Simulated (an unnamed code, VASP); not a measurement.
## Cross-check of PtSe2 (Sudovikovite) between VASP and the unnamed code

Aim: how closely do two programs agree when they are given the same cell, functional and k mesh? The cell is taken from a series of runs on this material, whose earlier steps may have relaxed, scaled, displaced or heated it; both programs get it as it stands.

Calculated with the unnamed code; plane waves, with VASP 6.6.1 beside it; PBE with D3(BJ).

### Step 1. The structure

The structure is trigonal, space group P-3m1 (No. 164). Conventional cell: a = 3.734 Å, b = 3.734 Å, c = 4.888 Å, α = 90.00°, β = 90.00°, γ = 120.00°. Nearest to Se lie 3 Pt at 2.52 Å. Pt has 6 Se at 2.52 Å nearest. Farther neighbours and most contacts between anions are not listed.

### Step 2. VASP: zone-centre phonons, PBE with D3(BJ)

Second derivatives magnify differences that forces hide, and they need a tight electronic threshold.

Lines of VASP's logs that name or quote its potential files are left out.

Contents of INCAR:

```
SYSTEM = PtSe2
PREC = Accurate
ENCUT = 500
EDIFF = 1E-08
NELM = 120
ISMEAR = 1
SIGMA = 0.2
LREAL = .FALSE.
ALGO = Normal
GGA = PE
IVDW = 12
NBANDS = 17
LASPH = .TRUE.
LORBIT = 11
LWAVE = .FALSE.
LCHARG = .FALSE.
ISIF = 2
IBRION = 6
NFREE = 2
POTIM = 0.015
NSW = 1
GGA_COMPAT = .FALSE.
KPAR = 2
```

Contents of POSCAR:

```
PtSe2
1.0
    3.7341466240      0.0000000000      0.0000000000
   -1.8670733120      3.2338658378      0.0000000000
    0.0000000000      0.0000000000      4.8883741801
Se Pt
2 1
Direct
    0.3333333333      0.6666666667      0.2661415634
    0.6666666667      0.3333333333      0.7338584366
    0.0000000000      0.0000000000      0.0000000000
```

Contents of KPOINTS:

```
Automatic mesh
0
Gamma
15 15 10
0 0 0
```

PAW data sets: Se and Pt (PBE family, release 64).

Run with:

```bash
mpirun -np 2 vasp_std
```

Numbers of over 12 decimals in the logs are rounded to 6 here.

What it wrote:

```text
[banner, memory and clock lines left out]
running    2 mpi-ranks, on    1 nodes
 distrk:  each k-point on    1 cores,    2 groups
 distr:  one band on    1 cores,    1 groups

 POSCAR found type information on POSCAR SePt
 POSCAR found :  2 types and       3 ions
 LDA part: xc-table for (Slater+PW92), standard interpolation
 POSCAR, INCAR and KPOINTS ok, starting setup
 FFT: planning ... GRIDC
 FFT: planning ... GRID_SOFT
 FFT: planning ... GRID
 WAVECAR not read
 entering main loop
       N       E                     dE             d eps       ncg     rms          rms(c)
DAV:   1     0.108599794870E+03    0.10860E+03   -0.99658E+03  8204   0.111E+03
DAV:   2    -0.102872442552E+02   -0.11889E+03   -0.11540E+03 10165   0.217E+02
DAV:   3    -0.148813554309E+02   -0.45941E+01   -0.45655E+01  9815   0.434E+01
DAV:   4    -0.149138081017E+02   -0.32453E-01   -0.32442E-01 10416   0.397E+00
DAV:   5    -0.149141348047E+02   -0.32670E-03   -0.32669E-03 10181   0.377E-01    0.124E+01
DAV:   6    -0.143993569015E+02    0.51478E+00   -0.43667E+00  8240   0.192E+01    0.785E+00
DAV:   7    -0.141957649716E+02    0.20359E+00   -0.83147E-01  8216   0.923E+00    0.388E+00
DAV:   8    -0.141815354808E+02    0.14229E-01   -0.53209E-02  8970   0.165E+00    0.825E-01
DAV:   9    -0.141791844797E+02    0.23510E-02   -0.75185E-03  9400   0.861E-01    0.182E-01
DAV:  10    -0.141793337992E+02   -0.14932E-03   -0.11792E-03  9643   0.225E-01    0.411E-02
DAV:  11    -0.141793368743E+02   -0.30751E-05   -0.48829E-05 10564   0.590E-02    0.261E-02
DAV:  12    -0.141793383288E+02   -0.14545E-05   -0.71356E-06  8749   0.200E-02    0.445E-03
DAV:  13    -0.141793385700E+02   -0.24116E-06   -0.93519E-07 10987   0.628E-03    0.163E-03
DAV:  14    -0.141793386065E+02   -0.36497E-07   -0.98762E-08  8818   0.229E-03    0.612E-04
DAV:  15    -0.141793386613E+02   -0.54835E-07   -0.11451E-08  8307   0.762E-04    0.158E-04
DAV:  16    -0.141793386725E+02   -0.11206E-07   -0.13060E-09  4475   0.277E-04    0.573E-05
DAV:  17    -0.141793386717E+02    0.81081E-09   -0.19273E-10  4286   0.915E-05
   1 F= -.15658595E+02 E0= -.15658921E+02  d E =0.976102E-03
[... from here on, the cycles between the ionic steps are left out ...]
   2 F= -.15657739E+02 E0= -.15658063E+02  d E =0.971982E-03
   3 F= -.15657739E+02 E0= -.15658063E+02  d E =0.971910E-03
   4 F= -.15657559E+02 E0= -.15657912E+02  d E =0.105730E-02
   5 F= -.15657401E+02 E0= -.15657700E+02  d E =0.899557E-03
   6 F= -.15656904E+02 E0= -.15657231E+02  d E =0.981231E-03
   7 F= -.15656904E+02 E0= -.15657231E+02  d E =0.981230E-03
   8 F= -.15656862E+02 E0= -.15657187E+02  d E =0.974018E-03
 Finite differences progress:
  Degree of freedom:   4/  4
  Displacement:        1/  2
  Total:               7/  8
 bond charge predicted
       N       E                     dE             d eps       ncg     rms          rms(c)
DAV:   1    -0.141722097507E+02    0.53970E-02   -0.48753E+00  8103   0.114E+01    0.339E-01
DAV:   2    -0.141782199219E+02   -0.60102E-02   -0.61047E-02  9260   0.174E+00    0.207E-01
DAV:   3    -0.141778229700E+02    0.39695E-03   -0.13458E-03 10185   0.250E-01    0.143E-01
DAV:   4    -0.141776099349E+02    0.21304E-03   -0.14008E-03  8664   0.200E-01    0.322E-02
DAV:   5    -0.141776134940E+02   -0.35591E-05   -0.46105E-05  9236   0.536E-02    0.181E-02
DAV:   6    -0.141776079135E+02    0.55805E-05   -0.12486E-05  8770   0.244E-02    0.793E-03
DAV:   7    -0.141776069837E+02    0.92978E-06   -0.15973E-05  9645   0.210E-02    0.404E-03
DAV:   8    -0.141776067027E+02    0.28098E-06   -0.12752E-06  8715   0.663E-03    0.125E-03
DAV:   9    -0.141776067085E+02   -0.57680E-08   -0.17917E-07 10330   0.231E-03    0.470E-04
DAV:  10    -0.141776067111E+02   -0.26257E-08   -0.27873E-08  8038   0.984E-04
   9 F= -.15656862E+02 E0= -.15657187E+02  d E =0.974024E-03
 Finite differences progress:
  Degree of freedom:   4/  4
  Displacement:        2/  2
  Total:               8/  8
```

Parts of OUTCAR (step 2):

```text
ion  position               nearest neighbor table
   1  0.333  0.667  0.266-   3 2.52   3 2.52   3 2.52
   2  0.667  0.333  0.734-   3 2.52   3 2.52   3 2.52
   3  0.000  0.000  0.000-   1 2.52   2 2.52   1 2.52   2 2.52   2 2.52   1 2.52

  LATTYP: Found a hexagonal cell.
 ALAT       =     3.7341466240
 C/A-ratio  =     1.3091007591

 Subroutine GETGRP returns: Found 12 space group operations
 (whereof 12 operations were pure point group operations)

The static configuration has the point symmetry D_3d.

 Found    238 irreducible k-points:

   k-points           NKPTS =    238   k-points in BZ     NKDIM =    238   number of bands    NBANDS=     17

   dimension x,y,z NGX =    28 NGY =   28 NGZ =   36
   dimension x,y,z NGXF=    56 NGYF=   56 NGZF=   72

   ENCUT  =  500.0 eV  36.75 Ry    6.06 a.u.   6.81  6.81  8.91*2*pi/ulx,y,z

   NELECT =      22.0000    total number of electrons

 k-points in reciprocal lattice and weights: Automatic mesh
   0.00000000  0.00000000  0.00000000       0.000
   0.06666667  0.00000000  0.00000000       0.003
   0.13333333  0.00000000  0.00000000       0.003
   0.20000000  0.00000000  0.00000000       0.003
   0.26666667  0.00000000  0.00000000       0.003
   0.33333333 -0.00000000  0.00000000       0.003
   0.40000000 -0.00000000  0.00000000       0.003
   0.46666667 -0.00000000  0.00000000       0.003
   0.06666667  0.06666667  0.00000000       0.003
[...]
0.33333333  0.26666667  0.50000000       0.005
   0.33333333  0.33333333  0.50000000       0.001

 Edisp (eV)   -1.47926

 average (electrostatic) potential at core
       1 -52.4621       2 -52.4965       3 -68.2558

 E-fermi :   6.8048

 k-point     1 :       0.0000    0.0000    0.0000
  band No.  band energies     occupation
    ...
      6       2.9628      2.00000
      7       2.9628      2.00000
      8       4.2359      2.00000
      9       5.8453      2.00000
     10       5.8453      2.00000
     11       7.5559     -0.00000
     12       7.9295     -0.00000
     13       7.9295     -0.00000
     14      10.2442     -0.00000
     15      11.0286      0.00000
    ...

 k-point     2 :       0.0667    0.0000    0.0000
  band No.  band energies     occupation
    ...
      6       2.8994      2.00000
      7       2.9275      2.00000
      8       4.1430      2.00000
      9       5.6077      2.00000
     10       5.7700      2.00000
     11       7.1017     -0.05669
     12       7.9885     -0.00000
     13       8.2202     -0.00000
     14      10.5877     -0.00000
     15      11.3311      0.00000
    ...

 k-point     3 :       0.1333    0.0000    0.0000
  band No.  band energies     occupation
    ...
      7       2.8379      2.00000
      8       3.8596      2.00000
      9       5.1729      2.00000
     10       5.5529      2.00000
     11       6.4799      2.04389
     12       8.1587     -0.00000
     13       8.4405     -0.00000
     14      11.3146      0.00000
     15      12.0418      0.00000
     16      13.6594      0.00000
    ...

 Edisp (eV)   -1.47926

  Total       0.72282     0.72282    -0.00826     0.00000     0.00000     0.00000
  in kB      19.61845    19.61845    -0.22409     0.00000     0.00000     0.00000
  external pressure =       13.00 kB  Pullay stress =        0.00 kB

  energy-cutoff  :      500.00
  volume of cell :       59.03
      direct lattice vectors                 reciprocal lattice vectors
     3.734146624  0.000000000  0.000000000     0.267798804  0.154613712  0.000000000
    -1.867073312  3.233865838  0.000000000     0.000000000  0.309227423  0.000000000
     0.000000000  0.000000000  4.888374180     0.000000000  0.000000000  0.204566992

 POSITION                                       TOTAL-FORCE (eV/Angst)
 -----------------------------------------------------------------------------------
     -0.00000      2.15591      1.30100         0.000000     -0.000000     -0.108556
      1.86707      1.07796      3.58737        -0.000000     -0.000000     -0.122579
      0.00000      0.00000     -0.01500         0.000000      0.000000      0.231135
 -----------------------------------------------------------------------------------
    total drift:                                0.000000      0.000000      0.000031

  FREE ENERGIE OF THE ION-ELECTRON SYSTEM (eV)
  ---------------------------------------------------
  free  energy   TOTEN  =       -15.6568620099 eV

  energy  without entropy=      -15.6578360343  energy(sigma->0) =      -15.65718668

 Eigenvectors and eigenvalues of the dynamical matrix
 ----------------------------------------------------

   1 f  =    6.568843 THz    41.273260 2PiTHz  219.113027 cm-1    27.166541 meV
             X         Y         Z           dx          dy          dz
     -0.000000  2.155911  1.301000    -0.000000   -0.000000    0.525663
      1.867073  1.077955  3.587375     0.000000   -0.000000    0.525663
      0.000000  0.000000  0.000000     0.000000    0.000000   -0.668848

   2 f  =    6.488389 THz    40.767753 2PiTHz  216.429372 cm-1    26.833810 meV
             X         Y         Z           dx          dy          dz
     -0.000000  2.155911  1.301000     0.525637    0.000003   -0.000000
      1.867073  1.077955  3.587375     0.525637    0.000003    0.000000
      0.000000  0.000000  0.000000    -0.668888   -0.000003    0.000000

   3 f  =    6.488389 THz    40.767753 2PiTHz  216.429372 cm-1    26.833810 meV
             X         Y         Z           dx          dy          dz
     -0.000000  2.155911  1.301000     0.000003   -0.525637    0.000000
      1.867073  1.077955  3.587375     0.000003   -0.525637   -0.000000
      0.000000  0.000000  0.000000    -0.000003    0.668888    0.000000

   4 f  =    6.125560 THz    38.488031 2PiTHz  204.326702 cm-1    25.333271 meV
             X         Y         Z           dx          dy          dz
     -0.000000  2.155911  1.301000    -0.000000   -0.000000   -0.707107
      1.867073  1.077955  3.587375    -0.000000    0.000000    0.707107
      0.000000  0.000000  0.000000     0.000000    0.000000    0.000000

   5 f  =    4.887277 THz    30.707665 2PiTHz  163.022002 cm-1    20.212143 meV
             X         Y         Z           dx          dy          dz
     -0.000000  2.155911  1.301000    -0.707107    0.000008   -0.000000
      1.867073  1.077955  3.587375     0.707107   -0.000008    0.000000
      0.000000  0.000000  0.000000     0.000000   -0.000000    0.000000

   6 f  =    4.887277 THz    30.707665 2PiTHz  163.022002 cm-1    20.212143 meV
             X         Y         Z           dx          dy          dz
     -0.000000  2.155911  1.301000     0.000008    0.707107   -0.000000
      1.867073  1.077955  3.587375    -0.000008   -0.707107    0.000000
      0.000000  0.000000  0.000000    -0.000000   -0.000000    0.000000

   7 f/i=    0.000053 THz     0.000331 2PiTHz    0.001759 cm-1     0.000218 meV
             X         Y         Z           dx          dy          dz
     -0.000000  2.155911  1.301000     0.000000    0.000000   -0.472947
      1.867073  1.077955  3.587375    -0.000000    0.000000   -0.472947
      0.000000  0.000000  0.000000    -0.000000    0.000000   -0.743399

   8 f/i=    0.000297 THz     0.001867 2PiTHz    0.009909 cm-1     0.001229 meV
             X         Y         Z           dx          dy          dz
     -0.000000  2.155911  1.301000     0.348516   -0.319753   -0.000000
      1.867073  1.077955  3.587375     0.348516   -0.319753    0.000000
      0.000000  0.000000  0.000000     0.547754   -0.502548    0.000000

   9 f/i=    0.000297 THz     0.001867 2PiTHz    0.009909 cm-1     0.001229 meV
             X         Y         Z           dx          dy          dz
     -0.000000  2.155911  1.301000     0.319753    0.348516    0.000000
      1.867073  1.077955  3.587375     0.319753    0.348516    0.000000
      0.000000  0.000000  0.000000     0.502548    0.547754    0.000000

 ELASTIC MODULI CONTR FROM IONIC RELAXATION (kBar)
 Direction    XX          YY          ZZ          XY          YZ          ZX
 --------------------------------------------------------------------------------
 XX        -573.9244   -325.0284   -538.7255     -0.0000    243.5584      0.0000
 YY        -325.0284   -573.9244   -538.7255     -0.0000   -243.5584      0.0000
 ZZ        -538.7255   -538.7255   -645.6961     -0.0000     -0.0000      0.0000
 XY          -0.0000     -0.0000     -0.0000   -124.4480      0.0000    243.5588
 YZ         243.5584   -243.5584     -0.0000      0.0000   -476.6707     -0.0000
 ZX           0.0000      0.0000      0.0000    243.5588     -0.0000   -476.6722
 --------------------------------------------------------------------------------

 total charge
# of ion       s       p       d       tot
------------------------------------------
    1        1.488   2.224   0.071   3.784
    2        1.488   2.224   0.071   3.784
    3        0.678   0.685   8.033   9.396
--------------------------------------------------
tot          3.655   5.134   8.175  16.963

[... 3 further parts left out ...]
```

CONTCAR:

```
PtSe2
   1.00000000000000
     3.7341466240000001    0.0000000000000000    0.0000000000000000
    -1.8670733120000000    3.2338658377999998    0.0000000000000000
     0.0000000000000000    0.0000000000000000    4.8883741800999996
  Se              Pt
     2     1
Direct
     0.3333333332999970    0.6666666667000030    0.2661415633999979
     0.6666666667000030    0.3333333332999970    0.7338584366000021
     0.0000000000000000    0.0000000000000000   -0.0030685048744966
```

Levels, forces or a CONTCAR printed for this step are those of its last displaced cell, not of the structure at rest.

(Continued in part 2 of 2.)

[Lines on the potential files, build, host, timing and source positions are cut from VASP's logs without a mark.]

[Logs are printed without paths, hosts, clocks, repeated set-up lines and the standing remarks that a program may print on its own settings, such as how far it seeks lower states.]

[Hosts, paths, dates, database ids (printed as entryN), source tags and the programs' standing remarks are cut or masked in the printed files.]

[VASP runs that did not converge can be left out without a line of their own.]
